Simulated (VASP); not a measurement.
# YZn (I4/mmm) in VASP: a series of runs

Runs on YZn. Level: PBEsol. Tasks: single point.

Everything below comes from runs of VASP 6.6.1. Logs are shortened: lines on timing, memory, paths and dates and some standing lists are left out, and cuts for length are marked.

## (1) The cell of the first run

The structure is tetragonal, space group I4/mmm (No. 139). Conventional cell: a = 4.704 Å, b = 4.704 Å, c = 4.703 Å, α = 90.00°, β = 90.00°, γ = 90.00°. Y (site symmetry 4/mmm) has 2 Zn at 2.35 Å within 3.1 Å. Within 3.1 Å of Zn (site symmetry 4/mmm) lie 2 Y at 2.35 Å.

## (2) Single point, PBEsol

The input, INCAR:

```
  ALGO = Fast
  EDIFF = 1E-6
  ENCUT = 520
  GGA = PS
  ISIF = 2
  ISMEAR = 0
  LASPH = T
  LCHARG = T
  LELF = T
  LREAL = F
  LVHAR = T
  LWAVE = F
  NBANDS = 18
  NELM = 80
  PREC = Accurate
  SIGMA = 0.15
```

The input, KPOINTS:

```
k-points
0
Gamma
  16 16 16
```

The input, POSCAR:

```
YZn
1.0
    0.0000000000      3.3260078873      2.3514875763
    3.3260078873      0.0000000000      2.3514875763
    3.3260078873      3.3260078873      0.0000000000
Y Zn
1 1
Direct
    0.0000000000      0.0000000000      0.0000000000
    0.5000000000      0.5000000000      0.5000000000
```

Potentials or basis: VASP PAW PBE potentials, release 64 (Y_sv, Zn).

The run is started by

```console
$ cat potpaw_PBE.64/Y_sv/POTCAR potpaw_PBE.64/Zn/POTCAR > POTCAR
$ mpirun -np 1 vasp_std > vasp.out
```

OUTCAR:

```text
EDIFF = 1E-6
   ENCUT = 520
   GGA = PS
   ISIF = 2
   ISMEAR = 0
   LASPH = T
   LREAL = F
   NELM = 80
   PREC = Accurate

 ion  position               nearest neighbor table
   1  0.000  0.000  0.000-   2 2.35   2 2.35   2 3.33   2 3.33   2 3.33   2 3.33
   2  0.500  0.500  0.500-   1 2.35   1 2.35   1 3.33   1 3.33   1 3.33   1 3.33

  LATTYP: Found a body centered tetragonal cell.
 ALAT       =     4.7036854628
 C/A-ratio  =     0.9998489886

  Lattice vectors:

 A1 = (   0.0000000000,  -3.3260078873,  -2.3514875763)
 A2 = (   0.0000000000,   3.3260078873,  -2.3514875763)
 A3 = (   3.3260078873,   0.0000000000,   2.3514875763)

Analysis of symmetry for initial positions (statically):
=====================================================================
 Subroutine PRICEL returns:
 Original cell was already a primitive cell.

 Routine SETGRP: Setting up the symmetry group for a
 body centered tetragonal supercell.

 Subroutine GETGRP returns: Found 16 space group operations
 (whereof 16 operations were pure point group operations)
 out of a pool of 16 trial point group operations.

The static configuration has the point symmetry D_4h.

Analysis of symmetry for dynamics (positions and initial velocities):
=====================================================================
 Subroutine PRICEL returns:
 Original cell was already a primitive cell.

 Routine SETGRP: Setting up the symmetry group for a
 body centered tetragonal supercell.

 Subroutine GETGRP returns: Found 16 space group operations
 (whereof 16 operations were pure point group operations)
 out of a pool of 16 trial point group operations.

The dynamic configuration has the point symmetry D_4h.

 Subroutine INISYM returns: Found 16 space group operations
 (whereof 16 operations are pure point group operations),
 and found     1 'primitive' translations

----------------------------------------------------------------------------------------

                                     Primitive cell

  volume of cell :      52.0259

  direct lattice vectors                    reciprocal lattice vectors
     0.000000000  3.326007887  2.351487576    -0.150330371  0.150330371  0.212631359
     3.326007887  0.000000000  2.351487576     0.150330371 -0.150330371  0.212631359
     3.326007887  3.326007887  0.000000000     0.150330371  0.150330371 -0.212631359

  length of vectors
     4.073306064  4.073306064  4.703685463     0.300683448  0.300683448  0.300683448

  position of ions in fractional coordinates (direct lattice)
     0.000000000  0.000000000  0.000000000
     0.500000000  0.500000000  0.500000000

  ion indices of the primitive-cell ions
   primitive index   ion index
                 1           1
                 2           2

----------------------------------------------------------------------------------------

 KPOINTS: k-points

Automatic generation of k-mesh.
 Grid dimensions read from file:
 generate k-points for:   16   16   16

 Generating k-lattice:

  Cartesian coordinates                     Fractional coordinates (reciprocal lattice)
    -0.009395648  0.009395648  0.013289460     0.062500000  0.000000000  0.000000000
     0.009395648 -0.009395648  0.013289460     0.000000000  0.062500000  0.000000000
     0.009395648  0.009395648 -0.013289460     0.000000000  0.000000000  0.062500000

  Length of vectors
     0.018792716  0.018792716  0.018792716

  Shift w.r.t. Gamma in fractional coordinates (k-lattice)
     0.000000000  0.000000000  0.000000000

 Subroutine IBZKPT returns following result:
 ===========================================

 Found    349 irreducible k-points:

 Following reciprocal coordinates:
            Coordinates               Weight
  0.000000  0.000000  0.000000      1.000000
  0.062500 -0.000000  0.000000      8.000000
  0.125000 -0.000000  0.000000      8.000000
  0.187500 -0.000000  0.000000      8.000000
  0.250000 -0.000000  0.000000      8.000000
  0.312500 -0.000000  0.000000      8.000000
[... 16 lines left out ...]
 -0.125000  0.062500  0.000000      8.000000
 -0.062500  0.062500  0.000000      4.000000
 [... further k-points ...]
   k-points           NKPTS =    349   k-points in BZ     NKDIM =    349   number of bands    NBANDS=     18
   number of dos      NEDOS =    301   number of ions     NIONS =      2
   total plane-waves  NPLWV =  32400
   dimension x,y,z NGX =    30 NGY =   30 NGZ =   36
   dimension x,y,z NGXF=    60 NGYF=   60 NGZF=   72
   ions per type =               1   1
   NGX,Y,Z   is equivalent  to a cutoff of  12.24, 12.24, 12.72 a.u.
   NGXF,Y,Z  is equivalent  to a cutoff of  24.49, 24.49, 25.45 a.u.
 SYSTEM =  unknown system
   PREC   = accura    normal or accurate (medium, high low for compatibility)
   ISTART =      0    job   : 0-new  1-cont  2-samecut
   ICHARG =      2    charge: 1-file 2-atom 10-const
   ISPIN  =      1    spin polarized calculation?
   LNONCOLLINEAR =      F non collinear calculations
   LSORBIT =      F    spin-orbit coupling
   LASPH  =      T    aspherical Exc in radial PAW
   ENCUT  =  520.0 eV  38.22 Ry    6.18 a.u.   7.57  7.57  8.75*2*pi/ulx,y,z
   NELM   =     80;   NELMIN=  2; NELMDL= -5     # of ELM steps
   EDIFF  = 0.1E-05   stopping-criterion for ELM
   LREAL  =      F    real-space projection
[... 7 lines left out ...]
   TEBEG  =    0.0;   TEEND  =   0.0 temperature during run
   PSTRESS=    0.0 pullay stress
   NELECT =      23.0000    total number of electrons
   NUPDOWN=      -1.0000    fix difference up-down
   EMIN   =  10.00;   EMAX   =-10.00  energy-range for DOS
   EFERMI =   0.00;   METHOD = LEGACY
   ISMEAR =     0;   SIGMA  =   0.15  broadening in eV -4-tet -1-fermi 0-gaus
   EFERMI_NEDOS =   21; number of points for ismear=-14 and -15
   IALGO  =     68    algorithm
   IMIX   =      4    mixing-type and parameters
     AMIX     =   0.40;   BMIX     =  1.00
     AMIX_MAG =   1.60;   BMIX_MAG =  1.00
  volume/ion in A,a.u.               =      26.01       175.54
  Fermi-wavevector in a.u.,A,eV,Ry     =   1.247128  2.356730 21.161526  1.555328
  Thomas-Fermi vector in A             =   2.381274
   LORBIT       =      0    0 simple, 1 ext, 2 COOP (PROOUT), +10 PAW based schemes
   GGA     = PS    functional components
   LHFCALC =     F    Hartree Fock is set to
   AEXX    =    0.0000 exact exchange contribution
   IVDW    =     0    specifies the selected vdW correction
   LEPSILON=     F    determine dielectric tensor
   LRPA    =     F    only Hartree local field effects (RPA)
 non-spin polarized calculation
 RMM-DIIS sequential band-by-band and
 Gauss-broadening in eV      SIGMA  =   0.15
  energy-cutoff  :      520.00
  volume of cell :       52.03
 maximum number of plane-waves:      1433
   NGX = 15   NGY = 15   NGZ = 17

 number of electron      23.0000011 magnetization

 Free energy of the ion-electron system (eV)
  ---------------------------------------------------
  ext. energy  EPLUGINS =         0.00000000
  ---------------------------------------------------
  free energy    TOTEN  =        -6.75037434 eV

  energy without entropy =       -6.73004184  energy(sigma->0) =       -6.74020809

 E-fermi :   2.0568     XC(G=0):  -9.7397

 val. band max:        2.0563380144   @ k =   0.2500   0.1875   0.0000
 cond. band min:       2.0642200751   @ k =   0.5000  -0.0000   0.3125
 fundamental gap:      0.0078820607
 Fermi energy:         2.0567898526

 k-point     1 :       0.0000    0.0000    0.0000
  band No.  band energies     occupation
      1     -40.6968      2.00000
      2     -21.0377      2.00000
      3     -20.5515      2.00000
      4     -20.5515      2.00000
      5      -6.4153      2.00000
      6      -6.0361      2.00000
[... 10 lines left out ...]
     17       6.6720      0.00000
     18       9.0812      0.00000

 k-point     2 :       0.0625   -0.0000    0.0000
  band No.  band energies     occupation
      1     -40.6963      2.00000
      2     -21.0448      2.00000
      3     -20.5543      2.00000
      4     -20.5535      2.00000
      5      -6.3918      2.00000
      6      -6.0297      2.00000
[... 10 lines left out ...]
     17       6.9429      0.00000
     18       8.8339      0.00000

 k-point     3 :       0.1250   -0.0000    0.0000
  band No.  band energies     occupation
      1     -40.6946      2.00000
      2     -21.0649      2.00000
      3     -20.5619      2.00000
      4     -20.5593      2.00000
      5      -6.3259      2.00000
      6      -6.0112      2.00000
[... 10 lines left out ...]
     17       7.5088      0.00000
     18       8.4106      0.00000

 k-point     4 :       0.1875   -0.0000    0.0000
  band No.  band energies     occupation
      1     -40.6921      2.00000
      2     -21.0953      2.00000
      3     -20.5728      2.00000
      4     -20.5678      2.00000
      5      -6.2296      2.00000
      6      -5.9832      2.00000
[... 10 lines left out ...]
     17       8.2928      0.00000
     18       8.7754      0.00000

 k-point     5 :       0.2500   -0.0000    0.0000
  band No.  band energies     occupation
      1     -40.6892      2.00000
      2     -21.1312      2.00000
      3     -20.5850      2.00000
      4     -20.5778      2.00000
      5      -6.1189      2.00000
      6      -5.9494      2.00000
[... 10 lines left out ...]
     17       9.1579      0.00000
     18       9.4605      0.00000

 k-point     6 :       0.3125   -0.0000    0.0000
  band No.  band energies     occupation
      1     -40.6863      2.00000
      2     -21.1672      2.00000
      3     -20.5966      2.00000
      4     -20.5879      2.00000
      5      -6.0112      2.00000
      6      -5.9142      2.00000
[... 307 lines left out ...]
 k-point    21 :      -0.2500    0.0625    0.0000
  band No.  band energies     occupation
      1     -40.6900      2.00000
      2     -21.1069      2.00000
      3     -20.5899      2.00000
      4     -20.5788      2.00000
      5      -6.2250      2.00000
      6      -5.9723      2.00000
[... 10 lines left out ...]
     17       9.0988      0.00000
     18       9.3477      0.00000

 k-point    22 :      -0.1875    0.0625    0.0000
  band No.  band energies     occupation
      1     -40.6927      2.00000
      2     -21.0747      2.00000
      3     -20.5777      2.00000
      4     -20.5689      2.00000
      5      -6.3224      2.00000
      6      -6.0021      2.00000
[... 10 lines left out ...]
     17       8.3141      0.00000
     18       8.9386      0.00000

 k-point    23 :      -0.1250    0.0625    0.0000
  band No.  band energies     occupation
      1     -40.6949      2.00000
      2     -21.0517      2.00000
      3     -20.5664      2.00000
      4     -20.5606      2.00000
      5      -6.3893      2.00000
      6      -6.0233      2.00000
[... 10 lines left out ...]
     17       7.6475      0.00000
     18       8.7970      0.00000

 k-point    24 :      -0.0625    0.0625    0.0000
  band No.  band energies     occupation
      1     -40.6961      2.00000
      2     -21.0413      2.00000
      3     -20.5580      2.00000
      4     -20.5552      2.00000
      5      -6.4139      2.00000
      6      -6.0329      2.00000
[... 10 lines left out ...]
     17       7.1992      0.00000
     18       9.0148      0.00000

 [... further k-points ...]

------------------------ aborting loop because EDIFF is reached ----------------------------------------

  FORCE on cell =-STRESS in cart. coord.  units (eV):
  Direction    XX          YY          ZZ          XY          YZ          ZX
  --------------------------------------------------------------------------------------
  -------------------------------------------------------------------------------------
  Total       -3.5635440     -3.5635440     13.3907475      0.0000000     -0.0000000     -0.0000000
  in kB     -109.7421533   -109.7421533    412.3786461      0.0000000     -0.0000000     -0.0000000
  external PRESSURE =      64.2981132 kB  Pullay stress =       0.0000000 kB

 VOLUME and BASIS-vectors are now :
 -----------------------------------------------------------------------------
  energy-cutoff  :      520.00
  volume of cell :       52.03
      direct lattice vectors                 reciprocal lattice vectors
     0.000000000  3.326007887  2.351487576    -0.150330371  0.150330371  0.212631359
     3.326007887  0.000000000  2.351487576     0.150330371 -0.150330371  0.212631359
     3.326007887  3.326007887  0.000000000     0.150330371  0.150330371 -0.212631359

 POSITION                                       TOTAL-FORCE (eV/Angst)
 -----------------------------------------------------------------------------------
      0.00000      0.00000      0.00000         0.000000      0.000000      0.000000
      3.32601      3.32601      2.35149        -0.000000     -0.000000     -0.000000
 -----------------------------------------------------------------------------------
    total drift:                                0.000000      0.000000      0.000000

  FREE ENERGIE OF THE ION-ELECTRON SYSTEM (eV)
  ---------------------------------------------------
  free  energy   TOTEN  =        -6.7503743363 eV

  energy  without entropy=       -6.7300418383  energy(sigma->0) =       -6.74020809
```

Run time: 5 min. Hardware: 1 thread of Intel Xeon Platinum 8559C (Emerald Rapids), shared host; peak memory 0.5 GiB.

Results:

```yaml
Free_energy: -6.7504 eV
Pressure: 6.4 GPa
Band_gap_on_the_k_mesh: zero (an odd number of electrons rules out a gap without spin polarisation)
```

Stress tensor (GPa, compression positive):
```
-10.97   0.00   0.00
  0.00 -10.97   0.00
  0.00   0.00  41.24
```

Caveat: the stress differs along the axes, from -11 to 41 GPa; the PAW data sets were made with another functional, which shifts forces and pressure a little.

## (3) Single point, PBEsol

The input, INCAR:

```
SYSTEM = YZn
ALGO = Fast
EDIFF = 1E-6
ENCUT = 520
GGA = PS
ISIF = 2
ISMEAR = 0
LASPH = .True.
LCHARG = .False.
LREAL = .False.
LWAVE = .False.
NBANDS = 18
NELM = 80
PREC = Accurate
SIGMA = 0.15
```

The input, KPOINTS:

```
k-points
0
Gamma
  16 16 16
  0 0 0
```

The input, POSCAR:

```
YZn
1.0
    0.0000000000      2.6398542096      3.7327538523
    2.6398542096      0.0000000000      3.7327538523
    2.6398542096      2.6398542096      0.0000000000
Y Zn
1 1
Direct
    0.0000000000      0.0000000000      0.0000000000
    0.5000000000      0.5000000000      0.5000000000
```

Potentials or basis: VASP PAW PBE potentials, release 64 (Y_sv, Zn).

The run is started by

```console
$ cat potpaw_PBE.64/Y_sv/POTCAR potpaw_PBE.64/Zn/POTCAR > POTCAR
$ mpirun -np 1 vasp_std > vasp.out
```

Wall time 4.1 min (1 thread of Intel Xeon Platinum 8559C (Emerald Rapids), shared host); peak memory 0.51 GiB.

The run converged. Its results:

- Free energy: -7.3139 eV
- Pressure: 6.8 GPa
- Band gap on the k mesh: zero (an odd number of electrons rules out a gap without spin polarisation)

Stress tensor (GPa, compression positive):
```
 16.02   0.00   0.00
  0.00  16.02   0.00
  0.00   0.00 -11.52
```

Levels at points of the mesh, in eV from the Fermi level:
```
           k point  band 8  band 9  band 10  band 11  band 12  band 13  band 14  band 15  band 16  band 17
(0.00, 0.00, 0.00)   -7.51   -7.51    -6.47     0.58     0.82     2.62     2.62     3.60     3.74     5.56
(0.50, 0.00, 0.00)   -7.47   -7.42    -3.26    -2.72    -0.76     0.22     3.27     3.42     4.39     4.70
(0.50, 0.50, 0.00)   -7.48   -7.48    -5.23    -1.68     0.16     3.79     3.80     3.88     3.97     4.41
(0.50, 0.00, 0.50)   -7.54   -7.52    -4.29     0.22     0.33     1.83     2.56     2.66     2.80     4.88
```

Caveat: the stress differs along the axes, from -12 to 16 GPa; the PAW data sets were made with another functional, which shifts forces and pressure a little.
